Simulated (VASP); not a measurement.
# Li (Im-3m) in VASP: a series of runs, part 2 of 2

VASP 6.6.1.

## Step 5: Single point, LDA

Contents of INCAR:

```
PREC = Accurate
ENCUT = 520
EDIFF = 1E-6
ISMEAR = -1
SIGMA = 0.01
LREAL = F
LASPH = T
NELM = 80
ALGO = Fast
ISIF = 2
LWAVE = F
LCHARG = F
NBANDS = 8
```

Contents of KPOINTS:

```
regular mesh
0
Gamma
  9 9 9
```

Contents of POSCAR:

```
Li
1.0
   -1.7546500000      1.7546500000      1.7546500000
    1.7546500000     -1.7546500000      1.7546500000
    1.7546500000      1.7546500000     -1.7546500000
Li
1
Direct
    0.0000000000      0.0000000000      0.0000000000
```

Potentials or basis: VASP PAW LDA potentials, release 64 (Li_sv).

Launch:

```bash
cat potpaw_LDA.64/Li_sv/POTCAR > POTCAR
mpirun -np 1 vasp_std > vasp.out
```

OUTCAR:

```text
PREC = Accurate
   ENCUT = 520
   EDIFF = 1E-6
   ISMEAR = -1
   LREAL = F
   LASPH = T
   NELM = 80
   ISIF = 2

 ion  position               nearest neighbor table
   1  0.000  0.000  0.000-

  LATTYP: Found a body centered cubic cell.
 ALAT       =     3.5093000000

  Lattice vectors:

 A1 = (  -1.7546500000,   1.7546500000,   1.7546500000)
 A2 = (   1.7546500000,  -1.7546500000,   1.7546500000)
 A3 = (   1.7546500000,   1.7546500000,  -1.7546500000)

[... 434 lines left out ...]
  band No.  band energies     occupation
      1     -45.3030      2.00000
      2       1.4820      0.00000
      3       3.6890      0.00000
      4       7.5060      0.00000
      5      11.8817      0.00000
      6      14.9417      0.00000
      7      17.5973      0.00000
      8      17.7358      0.00000

 [... further k-points ...]
[... 5 lines left out ...]
  --------------------------------------------------------------------------------------
  -------------------------------------------------------------------------------------
  Total       -0.2197647     -0.2197647     -0.2197647      0.0000000      0.0000000      0.0000000
  in kB      -16.2943505    -16.2943505    -16.2943505      0.0000000      0.0000000      0.0000000
  external PRESSURE =     -16.2943505 kB  Pullay stress =       0.0000000 kB

 VOLUME and BASIS-vectors are now :
 -----------------------------------------------------------------------------
  energy-cutoff  :      520.00
  volume of cell :       21.61
      direct lattice vectors                 reciprocal lattice vectors
    -1.754650000  1.754650000  1.754650000     0.000000000  0.284957114  0.284957114
     1.754650000 -1.754650000  1.754650000     0.284957114  0.000000000  0.284957114
     1.754650000  1.754650000 -1.754650000     0.284957114  0.284957114  0.000000000

 POSITION                                       TOTAL-FORCE (eV/Angst)
 -----------------------------------------------------------------------------------
      0.00000      0.00000      0.00000        -0.000000     -0.000000     -0.000000
 -----------------------------------------------------------------------------------
    total drift:                                0.000000      0.000000      0.000000

  FREE ENERGIE OF THE ION-ELECTRON SYSTEM (eV)
  ---------------------------------------------------
  free  energy   TOTEN  =        -2.0323805803 eV

  energy  without entropy=       -2.0314953631  energy(sigma->0) =       -2.03193797
```

OSZICAR:

```text
N       E                     dE             d eps       ncg     rms          rms(c)
DAV:   1     0.494234228223E-01    0.49423E-01   -0.70458E+02   560   0.251E+02
DAV:   2    -0.200027793541E+01   -0.20497E+01   -0.19640E+01   808   0.366E+01
DAV:   3    -0.203359057079E+01   -0.33313E-01   -0.33313E-01   648   0.346E+00
DAV:   4    -0.203398527773E+01   -0.39471E-03   -0.39471E-03   848   0.312E-01
DAV:   5    -0.203398571285E+01   -0.43512E-06   -0.43513E-06   664   0.121E-02    0.253E-01
RMM:   6    -0.203290742874E+01    0.10783E-02   -0.13419E-04   757   0.710E-02    0.150E-01
RMM:   7    -0.203236162761E+01    0.54580E-03   -0.78144E-04   886   0.146E-01    0.274E-02
RMM:   8    -0.203237538328E+01   -0.13756E-04   -0.55296E-05   808   0.550E-02    0.133E-02
RMM:   9    -0.203237759682E+01   -0.22135E-05   -0.37270E-05   830   0.391E-02    0.403E-03
RMM:  10    -0.203237983715E+01   -0.22403E-05   -0.13560E-05   778   0.253E-02    0.814E-03
RMM:  11    -0.203238058035E+01   -0.74320E-06   -0.47727E-06   669   0.158E-02
   1 F= -.20323806E+01 E0= -.20319380E+01  d E =-.885217E-03
```

stdout:

```text
POSCAR found type information on POSCAR Li
 POSCAR found :  1 types and       1 ions
 scaLAPACK will be used
 LDA part: xc-table for (Slater(with rela. corr.)+CA(PZ))
 , standard interpolation
 POSCAR, INCAR and KPOINTS ok, starting setup
 FFT: planning ... GRIDC
 FFT: planning ... GRID_SOFT
 FFT: planning ... GRID
 WAVECAR not read
 entering main loop
```

It took 3.2 s on 1 thread of Intel Xeon 6975P-C (Granite Rapids), shared host; peak memory 0.11 GiB.

Results:

* Free energy: -2.0324 eV
* Band gap on the k mesh: none (metal or under the smearing width)

Caveat: the cutoff is under 1.25 times the usual one of these potentials, so pressure, stress and relaxed cells hold a basis-set (Pulay) error.

## Step 6: Single point, LDA

Contents of INCAR:

```
PREC = Accurate
ENCUT = 520
EDIFF = 1E-7
ISMEAR = -1
SIGMA = 0.005
LREAL = F
LASPH = T
NELM = 100
ALGO = Normal
ISIF = 2
LWAVE = F
LCHARG = F
NBANDS = 8
```

KPOINTS is that of step 5.

POSCAR is that of step 5.

Potentials or basis: VASP PAW LDA potentials, release 64 (Li_sv).

Launch:

```bash
cat potpaw_LDA.64/Li_sv/POTCAR > POTCAR
mpirun -np 1 vasp_std > vasp.out
```

Run time: 2.5 s. Hardware: 1 thread of Intel Xeon 6975P-C (Granite Rapids), shared host; peak memory 0.11 GiB.

Results (log left out):

```yaml
Free_energy: -2.0319 eV
Band_gap_on_the_k_mesh: none (metal or under the smearing width)
```

Levels at points of the mesh, in eV from the Fermi level:
```
           k point  band 1  band 2  band 3  band 4  band 5  band 6
(0.00, 0.00, 0.00)  -45.69   -3.37   13.75   13.75   13.75   18.63
```

Caveat: the cutoff is under 1.25 times the usual one of these potentials, so pressure, stress and relaxed cells hold a basis-set (Pulay) error.

## Step 7: Summary

| level | potentials or basis | k mesh | smearing | gap on the mesh (eV) |
| --- | --- | --- | --- | --- |
| PBE | VASP PAW PBE potentials, release 64 (Li_sv) | 8 × 8 × 8 | gaussian 0.05 eV | none |
| LDA | VASP PAW LDA potentials, release 64 (Li_sv) | 9 × 9 × 9 | fermi-dirac 0.05 eV | none |
| LDA | VASP PAW LDA potentials, release 64 (Li_sv) | 9 × 9 × 9 | fermi-dirac 0.025 eV | none |
| LDA | VASP PAW LDA potentials, release 64 (Li_sv) | 9 × 9 × 9 | fermi-dirac 0.01 eV | none |
| LDA | VASP PAW LDA potentials, release 64 (Li_sv) | 9 × 9 × 9 | fermi-dirac 0.005 eV | none |

Alike in all rows: task single point; no spin polarisation; cell as given; cutoff (eV) 520.

Caveats: the cutoff is under 1.25 times the usual one of these potentials, so pressure, stress and relaxed cells hold a basis-set (Pulay) error.

Total energies depend on the potentials used, so only differences within one code and one set of settings carry meaning.
